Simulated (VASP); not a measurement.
# YP2Pd2 (I4/mmm) in VASP: single point with r2SCAN

Aim: the single point of YP2Pd2 with r2SCAN.

Program: VASP 6.6.1. These are calculated values, not measurements. Logs are shortened: lines on timing, memory, paths and dates and some standing lists are left out, and cuts for length are marked.

**1. The cell of the first run**

The structure is tetragonal, space group I4/mmm (No. 139). Conventional cell: a = 4.079 Å, b = 4.079 Å, c = 9.883 Å, α = 90.00°, β = 90.00°, γ = 90.00°. Y (site symmetry 4/mmm) has 10 P at 3.08 to 3.85 Å and 8 Pd at 3.20 Å and 4 Y at 4.08 Å within 4.1 Å. Within 2.9 Å of P (site symmetry 4mm) lie 1 P at 2.19 Å and 4 Pd at 2.46 Å. Pd (site symmetry -4m2) has 4 P at 2.46 Å and 4 Pd at 2.88 Å and 4 Y at 3.20 Å within 3.3 Å.

**2. Single point, r2SCAN**

POSCAR reads:

```
YP2Pd2
1.0
   -2.0394670662      2.0394670662      4.9414470632
    2.0394670662     -2.0394670662      4.9414470632
    2.0394670662      2.0394670662     -4.9414470632
Y P Pd
1 2 2
Direct
    0.0000000000      0.0000000000      0.0000000000
    0.3892999580      0.3892999580      0.0000000000
    0.6107000420      0.6107000420      0.0000000000
    0.7500000000      0.2500000000      0.5000000000
    0.2500000000      0.7500000000      0.5000000000
```

INCAR.step1 reads:

```
SYSTEM = YP2Pd2
PREC = Accurate
ENCUT = 520
ISMEAR = 0
SIGMA = 0.1
LREAL = .FALSE.
LASPH = .TRUE.
NELM = 60
NBANDS = 28
GGA = PE
ALGO = Normal
EDIFF = 1E-4
LWAVE = .TRUE.
LCHARG = .FALSE.
```

INCAR.step2 reads:

```
SYSTEM = YP2Pd2
PREC = Accurate
ENCUT = 520
EDIFF = 1E-7
ISMEAR = 0
SIGMA = 0.1
LREAL = .FALSE.
LASPH = .TRUE.
NELM = 60
ALGO = Normal
ISIF = 2
LWAVE = .FALSE.
LCHARG = .TRUE.
METAGGA = R2SCAN
LMIXTAU = .TRUE.
LELF = .TRUE.
LVHAR = .TRUE.
NBANDS = 28
ISTART = 1
```

KPOINTS reads:

```
Automatic mesh
0
G
  12 12 12
  0 0 0
```

Potentials or basis: VASP PAW PBE potentials, release 64 (Y_sv, P, Pd).

Command:

```bash
cat potpaw_PBE.64/Y_sv/POTCAR potpaw_PBE.64/P/POTCAR potpaw_PBE.64/Pd/POTCAR > POTCAR
cp INCAR.step1 INCAR
mpirun -np 1 vasp_std > vasp.out
cp INCAR.step2 INCAR
mpirun -np 1 vasp_std > vasp.out
```

OUTCAR:

```text
SYSTEM = YP2Pd2
   PREC = Accurate
   ENCUT = 520
   EDIFF = 1E-7
   ISMEAR = 0
   LREAL = .FALSE.
   LASPH = .TRUE.
   NELM = 60
   ISIF = 2
   METAGGA = R2SCAN
   ISTART = 1

 ion  position               nearest neighbor table
   1  0.000  0.000  0.000-   3 3.08   3 3.08   3 3.08   2 3.08   3 3.08   2 3.08   2 3.08   2 3.08
                             5 3.20   4 3.20   5 3.20   4 3.20   4 3.20   4 3.20   5 3.20   5 3.20
   2  0.389  0.389  0.000-   3 2.19   4 2.46   5 2.46   5 2.46   4 2.46   1 3.08   1 3.08   1 3.08
                             1 3.08
   3  0.611  0.611  0.000-   2 2.19   4 2.46   5 2.46   4 2.46   5 2.46   1 3.08   1 3.08   1 3.08
                             1 3.08
   4  0.750  0.250  0.500-   2 2.46   3 2.46   2 2.46   3 2.46   5 2.88   5 2.88   5 2.88   5 2.88
                             1 3.20   1 3.20   1 3.20   1 3.20
   5  0.250  0.750  0.500-   2 2.46   3 2.46   2 2.46   3 2.46   4 2.88   4 2.88   4 2.88   4 2.88
                             1 3.20   1 3.20   1 3.20   1 3.20

  LATTYP: Found a body centered tetragonal cell.
 ALAT       =     4.0789341324
 C/A-ratio  =     2.4229109384

  Lattice vectors:

 A1 = (  -2.0394670662,   2.0394670662,   4.9414470632)
 A2 = (   2.0394670662,  -2.0394670662,   4.9414470632)
 A3 = (   2.0394670662,   2.0394670662,  -4.9414470632)

Analysis of symmetry for initial positions (statically):
=====================================================================
 Subroutine PRICEL returns:
 Original cell was already a primitive cell.

 Routine SETGRP: Setting up the symmetry group for a
 body centered tetragonal supercell.

 Subroutine GETGRP returns: Found 16 space group operations
 (whereof 16 operations were pure point group operations)
 out of a pool of 16 trial point group operations.

The static configuration has the point symmetry D_4h.

Analysis of symmetry for dynamics (positions and initial velocities):
=====================================================================
 Subroutine PRICEL returns:
 Original cell was already a primitive cell.

 Routine SETGRP: Setting up the symmetry group for a
 body centered tetragonal supercell.

 Subroutine GETGRP returns: Found 16 space group operations
 (whereof 16 operations were pure point group operations)
 out of a pool of 16 trial point group operations.

The dynamic configuration has the point symmetry D_4h.

 Subroutine INISYM returns: Found 16 space group operations
 (whereof 16 operations are pure point group operations),
 and found     1 'primitive' translations

----------------------------------------------------------------------------------------

                                     Primitive cell

  volume of cell :      82.2143

  direct lattice vectors                    reciprocal lattice vectors
    -2.039467066  2.039467066  4.941447063     0.000000000  0.245162086  0.101184935
     2.039467066 -2.039467066  4.941447063     0.245162086  0.000000000  0.101184935
     2.039467066  2.039467066 -4.941447063     0.245162086  0.245162086  0.000000000

  length of vectors
     5.721603875  5.721603875  5.721603875     0.265222245  0.265222245  0.346711547

  position of ions in fractional coordinates (direct lattice)
     0.000000000  0.000000000  0.000000000
     0.389299958  0.389299958  0.000000000
     0.610700042  0.610700042  0.000000000
     0.750000000  0.250000000  0.500000000
     0.250000000  0.750000000  0.500000000

  ion indices of the primitive-cell ions
   primitive index   ion index
                 1           1
                 2           2
                 3           3
                 4           4
                 5           5

----------------------------------------------------------------------------------------

 KPOINTS: Automatic mesh

Automatic generation of k-mesh.
 Grid dimensions read from file:
 generate k-points for:   12   12   12

 Generating k-lattice:

  Cartesian coordinates                     Fractional coordinates (reciprocal lattice)
     0.000000000  0.020430174  0.008432078     0.083333333 -0.000000000  0.000000000
     0.020430174  0.000000000  0.008432078    -0.000000000  0.083333333  0.000000000
     0.020430174  0.020430174  0.000000000     0.000000000  0.000000000  0.083333333

  Length of vectors
     0.022101854  0.022101854  0.028892629

  Shift w.r.t. Gamma in fractional coordinates (k-lattice)
     0.000000000  0.000000000  0.000000000

 Subroutine IBZKPT returns following result:
 ===========================================

 Found    163 irreducible k-points:

 Following reciprocal coordinates:
            Coordinates               Weight
  0.000000  0.000000  0.000000      1.000000
  0.083333 -0.000000  0.000000      8.000000
  0.166667  0.000000  0.000000      8.000000
  0.250000  0.000000  0.000000      8.000000
  0.333333  0.000000 -0.000000      8.000000
  0.416667  0.000000 -0.000000      8.000000
[... 16 lines left out ...]
  0.500000  0.166667 -0.000000     16.000000
 -0.416667  0.166667  0.000000     16.000000
 [... further k-points ...]
   k-points           NKPTS =    163   k-points in BZ     NKDIM =    163   number of bands    NBANDS=     28
   number of dos      NEDOS =    301   number of ions     NIONS =      5
   total plane-waves  NPLWV = 110592
   dimension x,y,z NGX =    48 NGY =   48 NGZ =   48
   dimension x,y,z NGXF=    96 NGYF=   96 NGZF=   96
   ions per type =               1   2   2
   NGX,Y,Z   is equivalent  to a cutoff of  13.95, 13.95, 13.95 a.u.
   NGXF,Y,Z  is equivalent  to a cutoff of  27.89, 27.89, 27.89 a.u.
 SYSTEM =  YP2Pd2
   PREC   = accura    normal or accurate (medium, high low for compatibility)
   ISTART =      1    job   : 0-new  1-cont  2-samecut
   ICHARG =      0    charge: 1-file 2-atom 10-const
   ISPIN  =      1    spin polarized calculation?
   LNONCOLLINEAR =      F non collinear calculations
   LSORBIT =      F    spin-orbit coupling
   LASPH  =      T    aspherical Exc in radial PAW
   ENCUT  =  520.0 eV  38.22 Ry    6.18 a.u.  10.64 10.64 10.64*2*pi/ulx,y,z
   NELM   =     60;   NELMIN=  2; NELMDL=  0     # of ELM steps
   EDIFF  = 0.1E-06   stopping-criterion for ELM
   LREAL  =      F    real-space projection
   EDIFFG = 0.1E-05   stopping-criterion for IOM
   NSW    =      0    number of steps for IOM
   IBRION =     -1    ionic relax: 0-MD 1-quasi-New 2-CG
   NFREE  =      0    steps in history (QN), initial steepest desc. (CG)
   ISIF   =      2    stress and relaxation
   ISYM   =      2    0-nonsym 1-usesym 2-fastsym
   POTIM  = 0.5000    time-step for ionic-motion
   TEBEG  =    0.0;   TEEND  =   0.0 temperature during run
   PSTRESS=    0.0 pullay stress
   NELECT =      41.0000    total number of electrons
   NUPDOWN=      -1.0000    fix difference up-down
   EMIN   =  10.00;   EMAX   =-10.00  energy-range for DOS
   EFERMI =   0.00;   METHOD = LEGACY
   ISMEAR =     0;   SIGMA  =   0.10  broadening in eV -4-tet -1-fermi 0-gaus
   EFERMI_NEDOS =   21; number of points for ismear=-14 and -15
   IALGO  =     38    algorithm
   IMIX   =      4    mixing-type and parameters
     AMIX     =   0.40;   BMIX     =  1.00
     AMIX_MAG =   1.60;   BMIX_MAG =  1.00
  volume/ion in A,a.u.               =      16.44       110.96
  Fermi-wavevector in a.u.,A,eV,Ry     =   1.298236  2.453310 22.931482  1.685416
  Thomas-Fermi vector in A             =   2.429577
   LORBIT       =      0    0 simple, 1 ext, 2 COOP (PROOUT), +10 PAW based schemes
   METAGGA = R2SCAN    functional components
   LHFCALC =     F    Hartree Fock is set to
   AEXX    =    0.0000 exact exchange contribution
   IVDW    =     0    specifies the selected vdW correction
   LEPSILON=     F    determine dielectric tensor
   LRPA    =     F    only Hartree local field effects (RPA)
 non-spin polarized calculation
 Gauss-broadening in eV      SIGMA  =   0.10
  energy-cutoff  :      520.00
  volume of cell :       82.21
 maximum number of plane-waves:      2234
 NGX is ok and might be reduce to    48
   NGX = 21   NGY = 21   NGZ = 21

 number of electron      40.9999999 magnetization

 Free energy of the ion-electron system (eV)
  ---------------------------------------------------
  ext. energy  EPLUGINS =         0.00000000
  ---------------------------------------------------
  free energy    TOTEN  =       -89.23865362 eV

  energy without entropy =      -89.23211974  energy(sigma->0) =      -89.23538668

 E-fermi :   9.1886     XC(G=0): -12.5439

 val. band max:        9.1874449159   @ k =   0.5000   0.1667  -0.0000
 cond. band min:       9.1908383719   @ k =  -0.2500  -0.4167   0.2500
 fundamental gap:      0.0033934560
 Fermi energy:         9.1885896874

 k-point     1 :       0.0000    0.0000    0.0000
  band No.  band energies     occupation
      1     -35.6920      2.00000
      2     -15.0300      2.00000
      3     -15.0197      2.00000
      4     -15.0197      2.00000
      5      -5.4833      2.00000
      6      -1.7411      2.00000
[... 20 lines left out ...]
     27      14.0191      0.00000
     28      14.0473      0.00000

 k-point     2 :       0.0833   -0.0000    0.0000
  band No.  band energies     occupation
      1     -35.6916      2.00000
      2     -15.0296      2.00000
      3     -15.0282      2.00000
      4     -15.0187      2.00000
      5      -5.4354      2.00000
      6      -1.7600      2.00000
[... 20 lines left out ...]
     27      13.8973      0.00000
     28      14.1115      0.00000

 k-point     3 :       0.1667    0.0000    0.0000
  band No.  band energies     occupation
      1     -35.6907      2.00000
      2     -15.0515      2.00000
      3     -15.0282      2.00000
      4     -15.0159      2.00000
      5      -5.3013      2.00000
      6      -1.8113      2.00000
[... 616 lines left out ...]
      3     -15.0304      2.00000
      4     -15.0193      2.00000
      5      -4.6974      2.00000
      6      -1.9325      2.00000
[... 20 lines left out ...]
     27      13.3222      0.00000
     28      14.4644      0.00000

 k-point    24 :      -0.4167    0.1667    0.0000
  band No.  band energies     occupation
      1     -35.6864      2.00000
      2     -15.1273      2.00000
      3     -15.0317      2.00000
      4     -15.0192      2.00000
      5      -4.7665      2.00000
      6      -1.8499      2.00000
[... 20 lines left out ...]
     27      13.4867      0.00000
     28      14.1800      0.00000

 [... further k-points ...]

------------------------ aborting loop because EDIFF is reached ----------------------------------------

  FORCE on cell =-STRESS in cart. coord.  units (eV):
  Direction    XX          YY          ZZ          XY          YZ          ZX
  --------------------------------------------------------------------------------------
  -------------------------------------------------------------------------------------
  Total        0.1194092      0.1194092     -0.1212651     -0.0000000     -0.0000000      0.0000000
  in kB        2.3270247      2.3270247     -2.3631904     -0.0000000     -0.0000000      0.0000000
  external PRESSURE =       0.7636197 kB  Pullay stress =       0.0000000 kB

 VOLUME and BASIS-vectors are now :
 -----------------------------------------------------------------------------
  energy-cutoff  :      520.00
  volume of cell :       82.21
      direct lattice vectors                 reciprocal lattice vectors
    -2.039467066  2.039467066  4.941447063     0.000000000  0.245162086  0.101184935
     2.039467066 -2.039467066  4.941447063     0.245162086  0.000000000  0.101184935
     2.039467066  2.039467066 -4.941447063     0.245162086  0.245162086  0.000000000

 POSITION                                       TOTAL-FORCE (eV/Angst)
 -----------------------------------------------------------------------------------
      0.00000      0.00000      0.00000        -0.000000     -0.000000     -0.000000
      0.00000      0.00000      3.84741        -0.000000     -0.000000      0.068958
      0.00000      0.00000      6.03548         0.000000      0.000000     -0.068958
      0.00000      2.03947      2.47072        -0.000000     -0.000000      0.000000
      2.03947      0.00000      2.47072        -0.000000     -0.000000      0.000000
 -----------------------------------------------------------------------------------
    total drift:                                0.000000     -0.000000      0.000000

  FREE ENERGIE OF THE ION-ELECTRON SYSTEM (eV)
  ---------------------------------------------------
  free  energy   TOTEN  =       -89.2386536158 eV

  energy  without entropy=      -89.2321197366  energy(sigma->0) =      -89.23538668
```

It took 75 min on 1 thread of Intel Xeon 8259CL, shared host; peak memory 0.66 GiB.

What came out:

| Item | Value |
| --- | --- |
| Free energy | -89.2387 eV |
| Pressure | 0.1 GPa |
| Largest force | 0.069 eV/Å |
| Band gap on the k mesh | zero (an odd number of electrons rules out a gap without spin polarisation) |

Forces on the atoms (eV/Å):
```
Y    0.000  0.000  0.000
P    0.000  0.000  0.069
P    0.000  0.000 -0.069
Pd   0.000  0.000  0.000
Pd   0.000  0.000  0.000
```

Caveat: the PAW data sets were made with another functional, which shifts forces and pressure a little.
